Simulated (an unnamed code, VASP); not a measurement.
## ZnGeP2: VASP beside the unnamed code

Wanted: the spread between two codes on one cell, functional and k mesh. Of the first pair: The cell is taken from a series of runs on this material, whose earlier steps may have relaxed, scaled, displaced or heated it; both programs get it as it stands.

Calculated with the unnamed code; plane waves, with VASP 6.6.1 beside it; LDA.

**1. The starting structure**

The structure is tetragonal, space group P-4m2 (No. 115). Conventional cell: a = 3.770 Å, b = 3.770 Å, c = 5.392 Å, α = 90.00°, β = 90.00°, γ = 90.00°. Nearest to Zn lie 4 P at 2.30 Å. Ge has 4 P at 2.34 Å nearest. Nearest to P lie 2 Zn at 2.30 Å and 2 Ge at 2.34 Å. Farther neighbours are not listed.

**2. VASP: relaxation of cell and atoms, LDA, pair 1**

The relaxed volume is the usual yardstick between codes: in a stiff, nearly cubic crystal its relative difference is about their pressure difference at one cell divided by the bulk modulus.

Lines of VASP's logs that name or quote its potential files are left out.

INCAR

```
SYSTEM = ZnGeP2
PREC = Accurate
ENCUT = 500
EDIFF = 1E-07
NELM = 120
ISMEAR = 0
SIGMA = 0.01
LREAL = .FALSE.
ALGO = Normal
GGA = PW92
NBANDS = 24
LORBIT = 11
LWAVE = .FALSE.
LCHARG = .FALSE.
ISIF = 3
IBRION = 2
NSW = 80
EDIFFG = -0.005
LASPH = .TRUE.
GGA_COMPAT = .FALSE.
NELMIN = 4
EFERMI = MIDGAP
KPAR = 2
```

POSCAR

```
ZnGeP2
1.0
    3.7697650000      0.0000000000      0.0000000000
    0.0000000000      3.7697650000      0.0000000000
    0.0000000000      0.0000000000      5.3924260000
Zn Ge P
1 1 2
Direct
    0.0000000000      0.0000000000      0.0000000000
    0.5000000000      0.5000000000      0.5000000000
    0.0000000000      0.5000000000      0.2436732558
    0.5000000000      0.0000000000      0.7563267442
```

KPOINTS

```
Automatic mesh
0
Gamma
8 8 6
0 0 0
```

The projector-augmented-wave data sets are Zn, Ge_d and P (LDA family, release 64).

Started as:

```console
$ mpirun -np 2 vasp_std
```

Numbers of over 12 decimals in the logs are rounded to 6 here.

What it wrote:

```text
[banner, memory and clock lines left out]
running    2 mpi-ranks, on    1 nodes
 distrk:  each k-point on    1 cores,    2 groups
 distr:  one band on    1 cores,    1 groups

 POSCAR found type information on POSCAR ZnGeP
 POSCAR found :  3 types and       4 ions
|                                                                             |
|               ----> ADVICE to this user running VASP <----                  |
|                                                                             |
|     You enforced a specific xc type in the INCAR file but a different       |
|     [... a line on the potential file left out ...]
|     I HOPE YOU KNOW WHAT YOU ARE DOING!                                     |
|                                                                             |

 LDA part: xc-table for (Slater(with rela. corr.)+PW92), standard interpolation
 POSCAR, INCAR and KPOINTS ok, starting setup
 FFT: planning ... GRIDC
 FFT: planning ... GRID_SOFT
 FFT: planning ... GRID
 WAVECAR not read
 entering main loop
       N       E                     dE             d eps       ncg     rms          rms(c)
DAV:   1     0.246350791580E+03    0.24635E+03   -0.17536E+04  3240   0.268E+03
DAV:   2     0.132303985549E+02   -0.23312E+03   -0.22580E+03  2944   0.572E+02
DAV:   3    -0.194307345806E+02   -0.32661E+02   -0.32509E+02  3592   0.144E+02
DAV:   4    -0.205719313782E+02   -0.11412E+01   -0.11407E+01  3360   0.289E+01
DAV:   5    -0.205975483367E+02   -0.25617E-01   -0.25615E-01  3600   0.464E+00    0.816E+00
DAV:   6    -0.199565125264E+02    0.64104E+00   -0.16990E+00  4016   0.334E+01    0.566E+00
DAV:   7    -0.198853231027E+02    0.71189E-01   -0.87111E-01  3536   0.884E+00    0.237E+00
DAV:   8    -0.198720353115E+02    0.13288E-01   -0.56781E-02  3632   0.274E+00    0.741E-01
DAV:   9    -0.198701729421E+02    0.18624E-02   -0.10100E-02  3592   0.734E-01    0.120E-01
DAV:  10    -0.198701636569E+02    0.92852E-05   -0.10184E-03  3864   0.340E-01    0.709E-02
DAV:  11    -0.198701746624E+02   -0.11006E-04   -0.77195E-05  3520   0.110E-01    0.436E-02
DAV:  12    -0.198701802617E+02   -0.55993E-05   -0.14612E-05  3872   0.507E-02    0.884E-03
DAV:  13    -0.198701797042E+02    0.55749E-06   -0.22650E-06  3568   0.249E-02    0.292E-03
DAV:  14    -0.198701797232E+02   -0.18979E-07   -0.51584E-07  3496   0.432E-03
   1 F= -.19870180E+02 E0= -.19870180E+02  d E =-.198702E+02
[...]
2 F= -.19870237E+02 E0= -.19870237E+02  d E =-.575563E-04
[...]
3 F= -.19870238E+02 E0= -.19870238E+02  d E =-.585702E-04
[...]
4 F= -.19870243E+02 E0= -.19870243E+02  d E =-.514089E-05
 trial-energy change:   -0.000005  1 .order   -0.000003   -0.000016    0.000011
 step:   0.7269(harm=  0.6058)  dis= 0.00038  next Energy=   -19.870245 (dE=-0.670E-05)
 bond charge predicted
       N       E                     dE             d eps       ncg     rms          rms(c)
DAV:   1    -0.198702492923E+02   -0.57603E-05   -0.10509E-04  3768   0.171E-01    0.168E-02
DAV:   2    -0.198702448745E+02    0.44177E-05   -0.19879E-05  3616   0.990E-02    0.713E-03
DAV:   3    -0.198702440047E+02    0.86986E-06   -0.18208E-06  4088   0.210E-02    0.349E-03
DAV:   4    -0.198702437105E+02    0.29417E-06   -0.42669E-07  3320   0.692E-03    0.853E-04
DAV:   5    -0.198702437021E+02    0.84010E-08   -0.37688E-08  1520   0.233E-03
   5 F= -.19870244E+02 E0= -.19870244E+02  d E =-.540868E-05
 curvature:  -0.33 expect dE=-0.782E-06 dE for cont linesearch -0.289E-06
 trial: gam=-0.13726 g(F)=  0.962E-08 g(S)=  0.234E-05 ort = 0.406E-05 (trialstep = 0.964E+00)
 search vector abs. value=  0.159E-05
 reached required accuracy - stopping structural energy minimisation
```

OUTCAR, selected parts (step 2):

```text
ion  position               nearest neighbor table
   1  0.000  0.000  0.000-   3 2.30   4 2.30   3 2.30   4 2.30
   2  0.500  0.500  0.500-   3 2.34   4 2.34   4 2.34   3 2.34
   3  0.000  0.500  0.244-   1 2.30   1 2.30   2 2.34   2 2.34
   4  0.500  0.000  0.756-   1 2.30   1 2.30   2 2.34   2 2.34

  LATTYP: Found a simple tetragonal cell.
 ALAT       =     3.7697650000
 C/A-ratio  =     1.4304408896

 Subroutine GETGRP returns: Found  8 space group operations
 (whereof  8 operations were pure point group operations)

The static configuration has the point symmetry D_2d.

 Found     60 irreducible k-points:

   k-points           NKPTS =     60   k-points in BZ     NKDIM =     60   number of bands    NBANDS=     24

   dimension x,y,z NGX =    28 NGY =   28 NGZ =   40
   dimension x,y,z NGXF=    56 NGYF=   56 NGZF=   80

   ENCUT  =  500.0 eV  36.75 Ry    6.06 a.u.   6.87  6.87  9.83*2*pi/ulx,y,z

   NELECT =      36.0000    total number of electrons

 k-points in reciprocal lattice and weights: Automatic mesh
   0.00000000  0.00000000  0.00000000       0.003
   0.12500000  0.00000000  0.00000000       0.010
   0.25000000  0.00000000  0.00000000       0.010
   0.37500000  0.00000000  0.00000000       0.010
   0.50000000  0.00000000  0.00000000       0.005
   0.12500000  0.12500000  0.00000000       0.010
   0.25000000  0.12500000  0.00000000       0.021
   0.37500000  0.12500000  0.00000000       0.021
   0.50000000  0.12500000  0.00000000       0.010
[...]
0.50000000  0.37500000  0.50000000       0.010
   0.50000000  0.50000000  0.50000000       0.003

 average (electrostatic) potential at core
       1 -35.7194       2 -75.8191       3 -84.8542       4 -84.8542

 E-fermi :   4.8466

 k-point     1 :       0.0000    0.0000    0.0000
  band No.  band energies     occupation
    ...
     14       1.3063      2.00000
     15       1.3063      2.00000
     16       4.5705      2.00000
     17       4.7782      2.00000
     18       4.7782      2.00000
     19       5.1015      0.00000
     20       5.5447      0.00000
     21       7.5297      0.00000
     22       7.9771      0.00000
     23       7.9771      0.00000
    ...

 k-point     2 :       0.1250    0.0000    0.0000
  band No.  band energies     occupation
    ...
     14       0.6878      2.00000
     15       1.4169      2.00000
     16       3.6281      2.00000
     17       4.1073      2.00000
     18       4.7251      2.00000
     19       5.4784      0.00000
     20       6.5221      0.00000
     21       7.9477      0.00000
     22       8.0888      0.00000
     23       8.1234      0.00000
    ...

 k-point     3 :       0.2500    0.0000    0.0000
  band No.  band energies     occupation
    ...
     14      -0.0174      2.00000
     15       1.7191      2.00000
     16       2.0558      2.00000
     17       3.0077      2.00000
     18       4.5457      2.00000
     19       5.7596      0.00000
     20       8.0539      0.00000
     21       8.3972      0.00000
     22       8.5744      0.00000
     23       8.9311      0.00000
    ...

  Total       -0.0088667     -0.0088667      0.0060345      0.0000000      0.0000000      0.0000000
  in kB       -0.1852311     -0.1852311      0.1260637      0.0000000      0.0000000      0.0000000
  external PRESSURE =      -0.0814662 kB  Pullay stress =       0.0000000 kB

  energy-cutoff  :      500.00
  volume of cell :       76.69
      direct lattice vectors                 reciprocal lattice vectors
     3.770519337  0.000000000  0.000000000     0.265215455  0.000000000  0.000000000
     0.000000000  3.770519337  0.000000000     0.000000000  0.265215455  0.000000000
     0.000000000  0.000000000  5.394584663     0.000000000  0.000000000  0.185371083

 POSITION                                       TOTAL-FORCE (eV/Angst)
 -----------------------------------------------------------------------------------
      0.00000      0.00000      0.00000        -0.000000     -0.000000      0.000000
      1.88526      1.88526      2.69729        -0.000000     -0.000000      0.000000
      0.00000      1.88526      1.31632        -0.000000     -0.000000      0.000316
      1.88526      0.00000      4.07826         0.000000      0.000000     -0.000316
 -----------------------------------------------------------------------------------
    total drift:                                0.000000      0.000000      0.000000

  FREE ENERGIE OF THE ION-ELECTRON SYSTEM (eV)
  ---------------------------------------------------
  free  energy   TOTEN  =       -19.8702437021 eV

  energy  without entropy=      -19.8702437021  energy(sigma->0) =      -19.87024370

 reached required accuracy - stopping structural energy minimisation

 total charge
# of ion       s       p       d       tot
------------------------------------------
    1        0.617   0.652   9.749  11.017
    2        1.114   1.240  10.082  12.436
    3        1.032   1.505   0.000   2.537
    4        1.032   1.505   0.000   2.537
--------------------------------------------------
tot          3.795   4.902  19.831  28.528

[... 3 further parts left out ...]
```

**3. The unnamed code: relaxation of cell and atoms, LDA, pair 1**

The unnamed code runs on its default PAW (the set named soft_2) files.

The same cell, functional (in two slightly different forms), mesh and smearing now go to the unnamed code, which takes its cutoff from its data sets.

input.yaml

```yaml
crystal:
  lattice:
    - [3.7697648965, 0.0, 0.0]
    - [0.0, 3.7697648965, 0.0]
    - [0.0, 0.0, 5.3924264937]
  atoms:
    - { symbol: Zn, position: [0.0, 0.0, 0.0] }
    - { symbol: Ge, position: [0.5, 0.5, 0.5] }
    - { symbol: P, position: [0.0, 0.5, 0.2436732855] }
    - { symbol: P, position: [0.5, 0.0, 0.7563267145] }
kpoints:
  mp_grid: { grid: [8, 8, 6] }
hamiltonian:
  xc: lda
scf:
  occupations: { method: gaussian, width: 0.01 }
output:
  forces: true
  stress: true
  eigenvalues: true
relax:
  adjacent_minimum: "off"
  f_tol: 0.001
  max_steps: 60
  cell: { stress_tol: 0.01 }
```

Started as:

```console
$ dft run input.yaml --threads 4 --pin off --max-ram 7168MiB --backend cpu --events-out ev --progress --plain --runs-dir out
```

What it wrote:

```text
Engine: dft, aarch64-unknown-linux-gnu
Pseudopotentials: kind: paw
Pseudopotential: Zn, paw, valence charge 12, recommended cutoff 420 eV (normal), Zn.paw
Pseudopotential: Ge, paw, valence charge 14, recommended cutoff 420 eV (normal), Ge.paw
Pseudopotential: P, paw, valence charge 5, recommended cutoff 420 eV (normal), P.paw
Functional definition: SPW92
  exchange = slater_x
  correlation = pw_c
Crystal: 4 atoms, lattice volume = 76.632 Å³
Basis set: ecut = 420 eV, 1475 PW (Γ)
Bands: 22, of which v1, the nominal top of the filled ones, is band 18 counted from 1 (17 counted from 0)
Symmetry: 8 space group operations
Space group: P-4m2 (ITA 115), of the structure as read, at distance tolerance 4.2e-5 Å
k-points: 60 of 384 (time reversal used)
Non-local potential: Zn, projectors of the file, l = 0: 2, l = 1: 2, l = 2: 3, l = 3: 1
Non-local potential: Ge, projectors of the file, l = 0: 2, l = 1: 2, l = 2: 3, l = 3: 1
Non-local potential: P, projectors of the file, l = 0: 2, l = 1: 2, l = 2: 2
PAW form: soft (Blöchl's): semilocal exchange-correlation on the pseudo side does not see the compensation charge
PAW frozen core: Zn, regenerated for the run's functional, and the local potential with it (the file was generated under x = pbe(κ = 0.804, μ = 0.219515), c = pbe(β = 0.066725))
PAW frozen core: Ge, regenerated for the run's functional, and the local potential with it (the file was generated under x = pbe(κ = 0.804, μ = 0.219515), c = pbe(β = 0.066725))
PAW frozen core: P, regenerated for the run's functional, and the local potential with it (the file was generated under x = pbe(κ = 0.804, μ = 0.219515), c = pbe(β = 0.066725))
PAW one-centre angular grid: Zn, 590 points (default); XC on 64 Gauss nodes
PAW one-centre angular grid: Ge, 590 points (default); XC on 64 Gauss nodes
PAW one-centre angular grid: P, 110 points (default); XC on 64 Gauss nodes
Initial density: superposition of atomic densities (neutral atoms: chi_scale 0, normalization atom), corrected by the library's trained network
Initial wavefunctions: pseudopotential atomic-orbital guess
Functional: x = slater, c = lda
SCF iter   1: F=—  HF=-8914.672211 eV  |F-HF|=—  |Δ(HF+E_count)|=         —  Δρ=5.28e-3  dr2=1.63e-2  ethr=1.77e-3  ⟨swp⟩=7.1  Hψ=7198  notcnv=0
preconditioner: auto → Resta (q_TF=auto, 2.406 Å⁻¹)  ε∞=4.0  [insulator: Δε(μ)=0.101 eV  Ē_g=14.644 eV  σ=0.010 eV  W_gap=1.00  n_scr=20 (ndim 8)  ℏωp=25.5 eV  f_vac=0.003  D(μ)=0.00/eV (n_scr^D=0)  ε∞_Penn≈4.0]
SCF iter   2: F=—  HF=-8914.665938 eV  |F-HF|=—  |Δ(HF+E_count)|=   6.27e-3  Δρ=2.73e-3  dr2=4.45e-3  ethr=4.54e-5  ⟨swp⟩=2.2  Hψ=2348  notcnv=0
SCF iter   3: F=—  HF=-8914.665299 eV  |F-HF|=—  |Δ(HF+E_count)|=   6.39e-4  Δρ=1.78e-3  dr2=1.39e-3  ethr=1.24e-5  ⟨swp⟩=3.0  Hψ=2782  notcnv=0
SCF iter   4: F=—  HF=-8914.664567 eV  |F-HF|=—  |Δ(HF+E_count)|=   7.32e-4  Δρ=3.11e-4  dr2=5.18e-5  ethr=3.85e-6  ⟨swp⟩=2.2  Hψ=2290  notcnv=0
SCF iter   5: F=—  HF=-8914.664577 eV  |F-HF|=—  |Δ(HF+E_count)|=   9.76e-6  Δρ=2.56e-4  dr2=2.75e-5  ethr=1.44e-7  ⟨swp⟩=2.0  Hψ=2448  notcnv=0
SCF iter   6: F=—  HF=-8914.664541 eV  |F-HF|=—  |Δ(HF+E_count)|=   3.62e-5  Δρ=5.22e-5  dr2=1.41e-6  ethr=7.64e-8  ⟨swp⟩=2.0  Hψ=2364  notcnv=0
SCF iter   7: F=-8914.664540 eV  HF=-8914.664540 eV  |F-HF|=6.09e-9  |Δ(HF+E_count)|=   7.91e-7  Δρ=9.18e-6  dr2=7.63e-8  ethr=2.78e-10  ⟨swp⟩=5.0  Hψ=7405  notcnv=0
SCF 1 converged in 7 iterations: F = -8914.664540 eV  dr2 = 7.63e-8
  greatest PAW one-centre occupation: 0.998 electrons in one spin orbital (limit 2), on the Ge atom at site 1 (counted from 0), in its partial waves of l = 2
relax step   1: F+E_penalty+E_count = -8914.66454014 eV  Δ(F+E_penalty+E_count) = +0.000e0 eV  max|allowed force component| = 1.765e-3 eV/Å  Δτ_max = 0.0000 Å  P = -0.010 GPa  Ω = 76.632 Å³  (7 SCF iters, dr2 threshold 1.00e-7 eV, accepted)
[...]
relax step   2: F+E_penalty+E_count = -8914.66454266 eV  Δ(F+E_penalty+E_count) = -2.521e-6 eV  max|allowed force component| = 3.978e-4 eV/Å  Δτ_max = 0.0001 Å  P = -0.004 GPa  Ω = 76.627 Å³  energy of the carried Pulay correction = +2.083e-6 eV  (5 SCF iters, dr2 threshold 3.09e-10 eV, accepted)
[...]
relax step   3: F+E_penalty+E_count = -8914.66453534 eV  Δ(F+E_penalty+E_count) = +7.321e-6 eV  max|allowed force component| = 3.986e-4 eV/Å  Δτ_max = 0.0000 Å  P = -0.004 GPa  Ω = 76.627 Å³  stress off target by 4.93e-3 GPa  SCF on the basis re-selected at this cell (its energy is not comparable with the rows above)  (5 SCF iters)
basis re-selected at this cell: Δ(F+E_penalty+E_count) = +7.321e-6 eV, ΔP = +0.000 GPa vs the last step (what re-selecting the basis moved, of the pressure what is left beyond the Pulay correction that the steps carried, after the strain that the cell walked since its last selection, with what the two solves' SCF thresholds leave and, on support functions, any second-order correction that the steps lacked; it is no m [...]
SCF converged after 5 iterations
Free energy (F): -8914.664535 eV
Harris-Foulkes:  -8914.664535 eV  (|F-HF|=1.82e-12)
Internal energy: -8914.664535 eV  (E = F + TS)
E sigma→0 (E₀):  -8914.664535 eV
Fermi energy:    7.894441 eV
--- Per-component energies (eV) ---
  E_band       = -135.484377
  E_kinetic    = 386.376639
  E_local      = -4580.558838  (includes V_loc(G=0)·N_el)
  E_nonlocal   = 1105.696621
  E_hartree    = 1960.684828
  E_xc         = -335.054691
  E_vxc        = -242.862988  (∫ρ·V_xc dr)
  E_paw        = -4774.145353  (= ΣΔE_a)
  E_vpaw       = -725.505373  (= ΣTr[D̂ρ^β])
  E_aug_tail   = -0.000090  (compensation charges beyond the density's cutoff)
  E_ewald      = -2681.363822
  E_core_change = 3.700171  (= ΣΔE_core)
  E_smearing   = -0.000000  (= −TS)
  E_closure    = -0.000000  (closes the sum)
  Σ components = -8914.664535   (vs F -8914.664535, Δ=0.00e0)
--- Forces (eV/Å), atoms counted from 1 ---
  atom   1  Zn     0.00000000     0.00000000     0.00000000
  atom   2  Ge     0.00000000     0.00000000     0.00000000
  atom   3  P     -0.00000000     0.00000000    -0.00039857
  atom   4  P     -0.00000000     0.00000000     0.00039857
  max |Σ_I F_I| component: 2.22e-16 eV/Å
--- Stress (GPa, compression-positive) ---
       -0.003424       0.000000       0.000000
        0.000000      -0.003424       0.000000
        0.000000       0.000000      -0.004925
  P = ⅓ Tr σ = -0.0039 GPa (-0.039 kbar)
--- Band table (eV; the first three rows and the last of 60) ---
  k-point 0: bands = [... 14 lower, 4.3620, 7.6328, 7.8375, 7.8375, 8.1402, 8.6007, 10.5682, 11.0212]
  k-point 1: bands = [... 14 lower, 4.4704, 6.6394, 7.4624, 7.4624, 8.4973, 8.8550, 11.0951, 11.3611]
  k-point 2: bands = [... 14 lower, 4.7454, 5.2661, 6.7951, 6.7951, 8.6450, 9.1753, 11.2165, 12.0081]
  k-point 59: bands = [... 14 lower, 3.1537, 3.7411, 3.7411, 4.3201, 11.0621, 11.8358, 11.8358, 12.7830]
--- Relaxed structure (2 steps of the walk, 2 accepted, 1 SCFs on fresh bases) ---
  F+E_penalty+E_count = -8914.66453534 eV   max|allowed force component| = 3.986e-4 eV/Å   (the final SCF, on the basis selected at the relaxed cell)
  cell:  # Å, volume = 76.6269 Å³
    - [3.769626, 0.0, 0]
    - [0.0, 3.769626, 0.0]
    - [0, 0.0, 5.392434]
  atoms:
    - { symbol: Zn, position: [0, 0.0, 0] }
    - { symbol: Ge, position: [0.5, 0.5, 0.5] }
    - { symbol: P, position: [0, 0.5, 0.243658] }
    - { symbol: P, position: [0.5, 0.0, 0.756342] }
```

Wall time 26 s (4 threads of Arm Neoverse N1, shared host); peak memory 0.41 GiB.

**4. Side by side**

Known differences besides the potentials themselves: the cutoff is 420 eV in the unnamed code and 500 eV in VASP; VASP's log shows a relativistic correction to its local exchange, the unnamed code's none; the unnamed code adds a Pulay correction to the stress that steers its cell, VASP none. Total energies have different zeros and are not compared.

Compared:

```
                                         quantity  unnamed  VASP  difference
                                      volume (Å³)   76.63  76.69     -0.09 %
edge a after relaxation, in the typed setting (Å)   3.770  3.771     -0.02 %
edge c after relaxation, in the typed setting (Å)   5.392  5.395     -0.04 %
```

(Part 1 of 2 ends here.)

[Lines on the potential files, build, host, timing and source positions are cut from VASP's logs without a mark.]

[Logs are printed without paths, hosts, clocks, repeated set-up lines and the standing remarks that a program may print on its own settings, such as how far it seeks lower states.]

[Hosts, paths, dates, database ids (printed as entryN), source tags and the programs' standing remarks are cut or masked in the printed files.]

[VASP runs that did not converge can be left out without a line of their own.]
